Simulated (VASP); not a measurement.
# TlBi3 (Pm-3m) in VASP: notebook

The runs below take TlBi3 through single point, with r2SCAN.

Everything below comes from runs of VASP 6.6.1. Logs are shortened: lines on timing, memory, paths and dates and some standing lists are left out, and cuts for length are marked.

## Step 1: The crystal as given

Symmetry: Pm-3m, No. 221, cubic system. Conventional cell: a = 5.035 Å, b = 5.035 Å, c = 5.035 Å, α = 90.00°, β = 90.00°, γ = 90.00°. Tl (site symmetry m-3m) is surrounded by 12 Bi at 3.56 Å. Bi (site symmetry 4/mmm) has 4 Tl at 3.56 Å and 8 Bi at 3.56 Å as nearest neighbours.

The cell comes from a database or a generator and needn't be the stable form of this composition.

## Step 2: Single point, r2SCAN

Input file POSCAR:

```
TlBi3
1.0
    5.0351450000      0.0000000000      0.0000000000
    0.0000000000      5.0351450000      0.0000000000
    0.0000000000      0.0000000000      5.0351450000
Tl Bi
1 3
Direct
    0.0000000000      0.0000000000      0.0000000000
    0.0000000000      0.5000000000      0.5000000000
    0.5000000000      0.0000000000      0.5000000000
    0.5000000000      0.5000000000      0.0000000000
```

Input file INCAR.step1:

```
SYSTEM = TlBi3
ALGO = Normal
EDIFF = 1E-4
ENCUT = 520
GGA = PE
ISMEAR = -1
LASPH = .True.
LCHARG = .False.
LREAL = .False.
LWAVE = .True.
NBANDS = 37
NELM = 80
PREC = Accurate
SIGMA = 0.2
```

Input file INCAR.step2:

```
SYSTEM = TlBi3
ALGO = Normal
EDIFF = 1E-6
ENCUT = 520
ISIF = 2
ISMEAR = -1
ISTART = 1
LASPH = .True.
LCHARG = .False.
LMIXTAU = .True.
LREAL = .False.
LWAVE = .False.
METAGGA = R2SCAN
NBANDS = 37
NELM = 80
PREC = Accurate
SIGMA = 0.2
```

Input file KPOINTS:

```
k-points
0
Gamma
  4 4 4
  0 0 0
```

Potentials or basis: VASP PAW PBE potentials, release 64 (Tl_d, Bi_d).

Started as:

```
cat potpaw_PBE.64/Tl_d/POTCAR potpaw_PBE.64/Bi_d/POTCAR > POTCAR
cp INCAR.step1 INCAR
mpirun -np 1 vasp_std > vasp.out
cp INCAR.step2 INCAR
mpirun -np 1 vasp_std > vasp.out
```

OUTCAR:

```text
SYSTEM = TlBi3
   EDIFF = 1E-6
   ENCUT = 520
   ISIF = 2
   ISMEAR = -1
   ISTART = 1
   LASPH = .True.
   LREAL = .False.
   METAGGA = R2SCAN
   NELM = 80
   PREC = Accurate

 ion  position               nearest neighbor table
   1  0.000  0.000  0.000-   2 3.56   3 3.56   4 3.56   2 3.56   3 3.56   2 3.56   4 3.56   2 3.56
                             3 3.56   4 3.56   3 3.56   4 3.56
   2  0.000  0.500  0.500-   1 3.56   3 3.56   4 3.56   1 3.56   4 3.56   1 3.56   3 3.56   1 3.56
                             3 3.56   4 3.56   4 3.56   3 3.56
   3  0.500  0.000  0.500-   1 3.56   2 3.56   4 3.56   1 3.56   4 3.56   2 3.56   4 3.56   4 3.56
                             1 3.56   2 3.56   1 3.56   2 3.56
   4  0.500  0.500  0.000-   1 3.56   2 3.56   3 3.56   2 3.56   3 3.56   1 3.56   3 3.56   3 3.56
                             1 3.56   2 3.56   2 3.56   1 3.56

  LATTYP: Found a simple cubic cell.
 ALAT       =     5.0351450000

  Lattice vectors:

 A1 = (   5.0351450000,   0.0000000000,   0.0000000000)
 A2 = (   0.0000000000,   5.0351450000,   0.0000000000)
 A3 = (   0.0000000000,   0.0000000000,   5.0351450000)

Analysis of symmetry for initial positions (statically):
=====================================================================
 Subroutine PRICEL returns:
 Original cell was already a primitive cell.

 Routine SETGRP: Setting up the symmetry group for a
 simple cubic supercell.

 Subroutine GETGRP returns: Found 48 space group operations
 (whereof 48 operations were pure point group operations)
 out of a pool of 48 trial point group operations.

The static configuration has the point symmetry O_h .

Analysis of symmetry for dynamics (positions and initial velocities):
=====================================================================
 Subroutine PRICEL returns:
 Original cell was already a primitive cell.

 Routine SETGRP: Setting up the symmetry group for a
 simple cubic supercell.

 Subroutine GETGRP returns: Found 48 space group operations
 (whereof 48 operations were pure point group operations)
 out of a pool of 48 trial point group operations.

The dynamic configuration has the point symmetry O_h .

 Subroutine INISYM returns: Found 48 space group operations
 (whereof 48 operations are pure point group operations),
 and found     1 'primitive' translations

----------------------------------------------------------------------------------------

                                     Primitive cell

  volume of cell :     127.6544

[... 77 lines left out ...]
   EDIFF  = 0.1E-05   stopping-criterion for ELM
   LREAL  =      F    real-space projection
   EDIFFG = 0.1E-04   stopping-criterion for IOM
   NSW    =      0    number of steps for IOM
   IBRION =     -1    ionic relax: 0-MD 1-quasi-New 2-CG
   NFREE  =      0    steps in history (QN), initial steepest desc. (CG)
   ISIF   =      2    stress and relaxation
   ISYM   =      2    0-nonsym 1-usesym 2-fastsym
   POTIM  = 0.5000    time-step for ionic-motion
   TEBEG  =    0.0;   TEEND  =   0.0 temperature during run
   PSTRESS=    0.0 pullay stress
   NELECT =      58.0000    total number of electrons
   NUPDOWN=      -1.0000    fix difference up-down
   EMIN   =  10.00;   EMAX   =-10.00  energy-range for DOS
   EFERMI =   0.00;   METHOD = LEGACY
   ISMEAR =    -1;   SIGMA  =   0.20  broadening in eV -4-tet -1-fermi 0-gaus
   EFERMI_NEDOS =   21; number of points for ismear=-14 and -15
   IALGO  =     38    algorithm
   IMIX   =      4    mixing-type and parameters
     AMIX     =   0.40;   BMIX     =  1.00
     AMIX_MAG =   1.60;   BMIX_MAG =  1.00
  volume/ion in A,a.u.               =      31.91       215.36
  Fermi-wavevector in a.u.,A,eV,Ry     =   1.258555  2.378324 21.551092  1.583961
  Thomas-Fermi vector in A             =   2.392159
   LORBIT       =      0    0 simple, 1 ext, 2 COOP (PROOUT), +10 PAW based schemes
   METAGGA = R2SCAN    functional components
   LHFCALC =     F    Hartree Fock is set to
   AEXX    =    0.0000 exact exchange contribution
   IVDW    =     0    specifies the selected vdW correction
   LEPSILON=     F    determine dielectric tensor
   LRPA    =     F    only Hartree local field effects (RPA)
 non-spin polarized calculation
  energy-cutoff  :      520.00
  volume of cell :      127.65
 maximum number of plane-waves:      3468
 NGX is ok and might be reduce to    40
   NGX = 19   NGY = 19   NGZ = 19

 number of electron      58.0000036 magnetization

 Free energy of the ion-electron system (eV)
  ---------------------------------------------------
  ext. energy  EPLUGINS =         0.00000000
  ---------------------------------------------------
  free energy    TOTEN  =      -228.22124442 eV

  energy without entropy =     -227.86670350  energy(sigma->0) =     -228.04397396

 E-fermi :   6.9307     XC(G=0): -10.7490

 val. band max:        6.9234408411   @ k =   0.5000   0.2500   0.0000
 cond. band min:       7.5368157031   @ k =   0.0000   0.0000   0.0000
 fundamental gap:      0.6133748620
 Fermi energy:         6.9307035052

 k-point     1 :       0.0000    0.0000    0.0000
  band No.  band energies     occupation
      1     -16.6847      2.00000
      2     -16.6847      2.00000
      3     -16.6847      2.00000
      4     -16.6706      2.00000
      5     -16.5917      2.00000
      6     -16.5917      2.00000
[... 389 lines left out ...]
     36      13.2520      0.00000
     37      15.3565      0.00000

------------------------ aborting loop because EDIFF is reached ----------------------------------------

  FORCE on cell =-STRESS in cart. coord.  units (eV):
  Direction    XX          YY          ZZ          XY          YZ          ZX
  --------------------------------------------------------------------------------------
  -------------------------------------------------------------------------------------
  Total       -0.1837064     -0.1837064     -0.1837064     -0.0000000     -0.0000000     -0.0000000
  in kB       -2.3056799     -2.3056799     -2.3056799     -0.0000000     -0.0000000     -0.0000000
  external PRESSURE =      -2.3056799 kB  Pullay stress =       0.0000000 kB

 VOLUME and BASIS-vectors are now :
 -----------------------------------------------------------------------------
  energy-cutoff  :      520.00
  volume of cell :      127.65
      direct lattice vectors                 reciprocal lattice vectors
     5.035145000  0.000000000  0.000000000     0.198604012  0.000000000  0.000000000
     0.000000000  5.035145000  0.000000000     0.000000000  0.198604012  0.000000000
     0.000000000  0.000000000  5.035145000     0.000000000  0.000000000  0.198604012

 POSITION                                       TOTAL-FORCE (eV/Angst)
 -----------------------------------------------------------------------------------
      0.00000      0.00000      0.00000         0.000000      0.000000      0.000000
      0.00000      2.51757      2.51757         0.000000      0.000000      0.000000
      2.51757      0.00000      2.51757         0.000000      0.000000      0.000000
      2.51757      2.51757      0.00000         0.000000      0.000000      0.000000
 -----------------------------------------------------------------------------------
    total drift:                               -0.000000     -0.000000     -0.000000

  FREE ENERGIE OF THE ION-ELECTRON SYSTEM (eV)
  ---------------------------------------------------
  free  energy   TOTEN  =      -228.2212444157 eV

  energy  without entropy=     -227.8667035020  energy(sigma->0) =     -228.04397396
```

OUTCAR.step1:

```text
SYSTEM = TlBi3
   EDIFF = 1E-4
   ENCUT = 520
   GGA = PE
   ISMEAR = -1
   LASPH = .True.
[... 616 lines left out ...]
      0.00000      2.51757      2.51757         0.000000      0.000000      0.000000
      2.51757      0.00000      2.51757         0.000000      0.000000      0.000000
      2.51757      2.51757      0.00000         0.000000      0.000000      0.000000
 -----------------------------------------------------------------------------------
    total drift:                               -0.000000     -0.000000     -0.000000

  FREE ENERGIE OF THE ION-ELECTRON SYSTEM (eV)
  ---------------------------------------------------
  free  energy   TOTEN  =       -13.7193046964 eV

  energy  without entropy=      -13.3554868737  energy(sigma->0) =      -13.53739579
```

Run time: 61 s. Hardware: 1 thread of Intel Xeon 6975P-C (Granite Rapids), shared host; peak memory 0.26 GiB.

What came out:

* Free energy: -228.2212 eV
* Pressure: -0.2 GPa
* Band gap on the k mesh: none (metal or under the smearing width)

Levels at points of the mesh, in eV from the Fermi level:
| k point | band 26 | band 27 | band 28 | band 29 | band 30 | band 31 | band 32 | band 33 |
| --- | --- | --- | --- | --- | --- | --- | --- | --- |
| (0.00, 0.00, 0.00) | -3.91 | -3.91 | 0.61 | 0.61 | 0.61 | 1.94 | 1.94 | 1.94 |
| (0.50, 0.00, 0.00) | -2.51 | -1.64 | -1.64 | -0.54 | -0.50 | 1.10 | 2.16 | 2.40 |
| (0.50, 0.50, 0.00) | -1.66 | -1.66 | -1.29 | -0.95 | -0.67 | -0.67 | 1.68 | 3.44 |
| (0.50, 0.50, 0.50) | -4.48 | -4.48 | -4.48 | 3.58 | 3.58 | 3.69 | 3.69 | 3.69 |

Caveat: the PAW data sets were made with another functional, which shifts forces and pressure a little; spin-orbit coupling is left out, which moves the levels of the heavy elements.

## Step 3: Single point, r2SCAN

POSCAR is that of step 2.

INCAR.step1, as its differences from that of step 2:

```diff
@@ -11,4 +11,4 @@
 NBANDS = 37
-NELM = 80
+NELM = 60
 PREC = Accurate
-SIGMA = 0.2
+SIGMA = 0.1
```

Input file INCAR.step2:

```
SYSTEM = TlBi3
ALGO = Normal
EDIFF = 1E-7
ENCUT = 520
ISIF = 2
ISMEAR = -1
ISTART = 1
LASPH = .True.
LCHARG = .True.
LELF = .True.
LMIXTAU = .True.
LREAL = .False.
LVHAR = .True.
LWAVE = .False.
METAGGA = R2SCAN
NBANDS = 37
NELM = 60
PREC = Accurate
SIGMA = 0.1
```

KPOINTS is that of step 2.

Potentials or basis: VASP PAW PBE potentials, release 64 (Tl_d, Bi_d).

Started as:

```
cat potpaw_PBE.64/Tl_d/POTCAR potpaw_PBE.64/Bi_d/POTCAR > POTCAR
cp INCAR.step1 INCAR
mpirun -np 1 vasp_std > vasp.out
cp INCAR.step2 INCAR
mpirun -np 1 vasp_std > vasp.out
```

OUTCAR:

```text
SYSTEM = TlBi3
   EDIFF = 1E-7
   ENCUT = 520
   ISIF = 2
   ISMEAR = -1
   ISTART = 1
   LASPH = .True.
   LREAL = .False.
   METAGGA = R2SCAN
   NELM = 60
   PREC = Accurate

 ion  position               nearest neighbor table
   1  0.000  0.000  0.000-   2 3.56   3 3.56   4 3.56   2 3.56   3 3.56   2 3.56   4 3.56   2 3.56
                             3 3.56   4 3.56   3 3.56   4 3.56
   2  0.000  0.500  0.500-   1 3.56   3 3.56   4 3.56   1 3.56   4 3.56   1 3.56   3 3.56   1 3.56
                             3 3.56   4 3.56   4 3.56   3 3.56
   3  0.500  0.000  0.500-   1 3.56   2 3.56   4 3.56   1 3.56   4 3.56   2 3.56   4 3.56   4 3.56
                             1 3.56   2 3.56   1 3.56   2 3.56
   4  0.500  0.500  0.000-   1 3.56   2 3.56   3 3.56   2 3.56   3 3.56   1 3.56   3 3.56   3 3.56
                             1 3.56   2 3.56   2 3.56   1 3.56

  LATTYP: Found a simple cubic cell.
 ALAT       =     5.0351450000

  Lattice vectors:

 A1 = (   5.0351450000,   0.0000000000,   0.0000000000)
 A2 = (   0.0000000000,   5.0351450000,   0.0000000000)
 A3 = (   0.0000000000,   0.0000000000,   5.0351450000)

Analysis of symmetry for initial positions (statically):
[... 165 lines left out ...]
 val. band max:        6.8218785732   @ k =   0.5000   0.2500   0.2500
 cond. band min:       6.8730663310   @ k =   0.2500   0.0000   0.0000
 fundamental gap:      0.0511877578
 Fermi energy:         6.8620787246

 k-point     1 :       0.0000    0.0000    0.0000
  band No.  band energies     occupation
      1     -16.6788      2.00000
      2     -16.6788      2.00000
      3     -16.6788      2.00000
      4     -16.6634      2.00000
      5     -16.5893      2.00000
      6     -16.5893      2.00000
[... 389 lines left out ...]
     36      13.2441      0.00000
     37      15.3585      0.00000

------------------------ aborting loop because EDIFF is reached ----------------------------------------

  FORCE on cell =-STRESS in cart. coord.  units (eV):
  Direction    XX          YY          ZZ          XY          YZ          ZX
  --------------------------------------------------------------------------------------
  -------------------------------------------------------------------------------------
  Total       -0.3062784     -0.3062784     -0.3062784      0.0000000     -0.0000000      0.0000000
  in kB       -3.8440672     -3.8440672     -3.8440672      0.0000000     -0.0000000      0.0000000
  external PRESSURE =      -3.8440672 kB  Pullay stress =       0.0000000 kB

 VOLUME and BASIS-vectors are now :
 -----------------------------------------------------------------------------
  energy-cutoff  :      520.00
  volume of cell :      127.65
      direct lattice vectors                 reciprocal lattice vectors
     5.035145000  0.000000000  0.000000000     0.198604012  0.000000000  0.000000000
     0.000000000  5.035145000  0.000000000     0.000000000  0.198604012  0.000000000
     0.000000000  0.000000000  5.035145000     0.000000000  0.000000000  0.198604012

 POSITION                                       TOTAL-FORCE (eV/Angst)
 -----------------------------------------------------------------------------------
      0.00000      0.00000      0.00000         0.000000      0.000000      0.000000
      0.00000      2.51757      2.51757         0.000000      0.000000      0.000000
      2.51757      0.00000      2.51757         0.000000      0.000000      0.000000
      2.51757      2.51757      0.00000         0.000000      0.000000      0.000000
 -----------------------------------------------------------------------------------
    total drift:                               -0.000000     -0.000000     -0.000000

  FREE ENERGIE OF THE ION-ELECTRON SYSTEM (eV)
  ---------------------------------------------------
  free  energy   TOTEN  =      -228.0637485601 eV

  energy  without entropy=     -227.9250117075  energy(sigma->0) =     -227.99438013
```

OSZICAR.step1:

```text
N       E                     dE             d eps       ncg     rms          rms(c)
DAV:   1     0.640170849907E+03    0.64017E+03   -0.29886E+04   740   0.184E+03
DAV:   2     0.556893101294E+02   -0.58448E+03   -0.57402E+03   745   0.519E+02
DAV:   3    -0.104698355790E+02   -0.66159E+02   -0.65109E+02   877   0.183E+02
DAV:   4    -0.134339779297E+02   -0.29641E+01   -0.29508E+01   820   0.387E+01
DAV:   5    -0.135845744259E+02   -0.15060E+00   -0.15056E+00  1053   0.857E+00    0.293E+00
DAV:   6    -0.135632867236E+02    0.21288E-01   -0.81602E-02   871   0.224E+00    0.196E+00
DAV:   7    -0.135608377830E+02    0.24489E-02   -0.40586E-02   868   0.164E+00    0.354E-01
DAV:   8    -0.135604857987E+02    0.35198E-03   -0.46643E-03   820   0.581E-01    0.397E-02
DAV:   9    -0.135605209723E+02   -0.35174E-04   -0.15244E-04   606   0.985E-02
   1 F= -.13560521E+02 E0= -.13491161E+02  d E =-.138721E+00
```

Wall time 73 s (1 thread of Intel Xeon 6975P-C (Granite Rapids), shared host); peak memory 0.27 GiB.

What came out:

```
Free energy            : -228.0637 eV
Pressure               : -0.4 GPa
Band gap on the k mesh : none (metal or under the smearing width)
```

Levels at points of the mesh, in eV from the Fermi level:
```
           k point  band 26  band 27  band 28  band 29  band 30  band 31  band 32  band 33
(0.00, 0.00, 0.00)    -3.84    -3.84     0.68     0.68     0.68     2.01     2.01     2.01
(0.50, 0.00, 0.00)    -2.43    -1.58    -1.58    -0.48    -0.42     1.17     2.22     2.47
(0.50, 0.50, 0.00)    -1.59    -1.59    -1.23    -0.87    -0.60    -0.60     1.73     3.51
(0.50, 0.50, 0.50)    -4.41    -4.41    -4.41     3.66     3.66     3.76     3.76     3.76
```

Caveat: the PAW data sets were made with another functional, which shifts forces and pressure a little; spin-orbit coupling is left out, which moves the levels of the heavy elements.
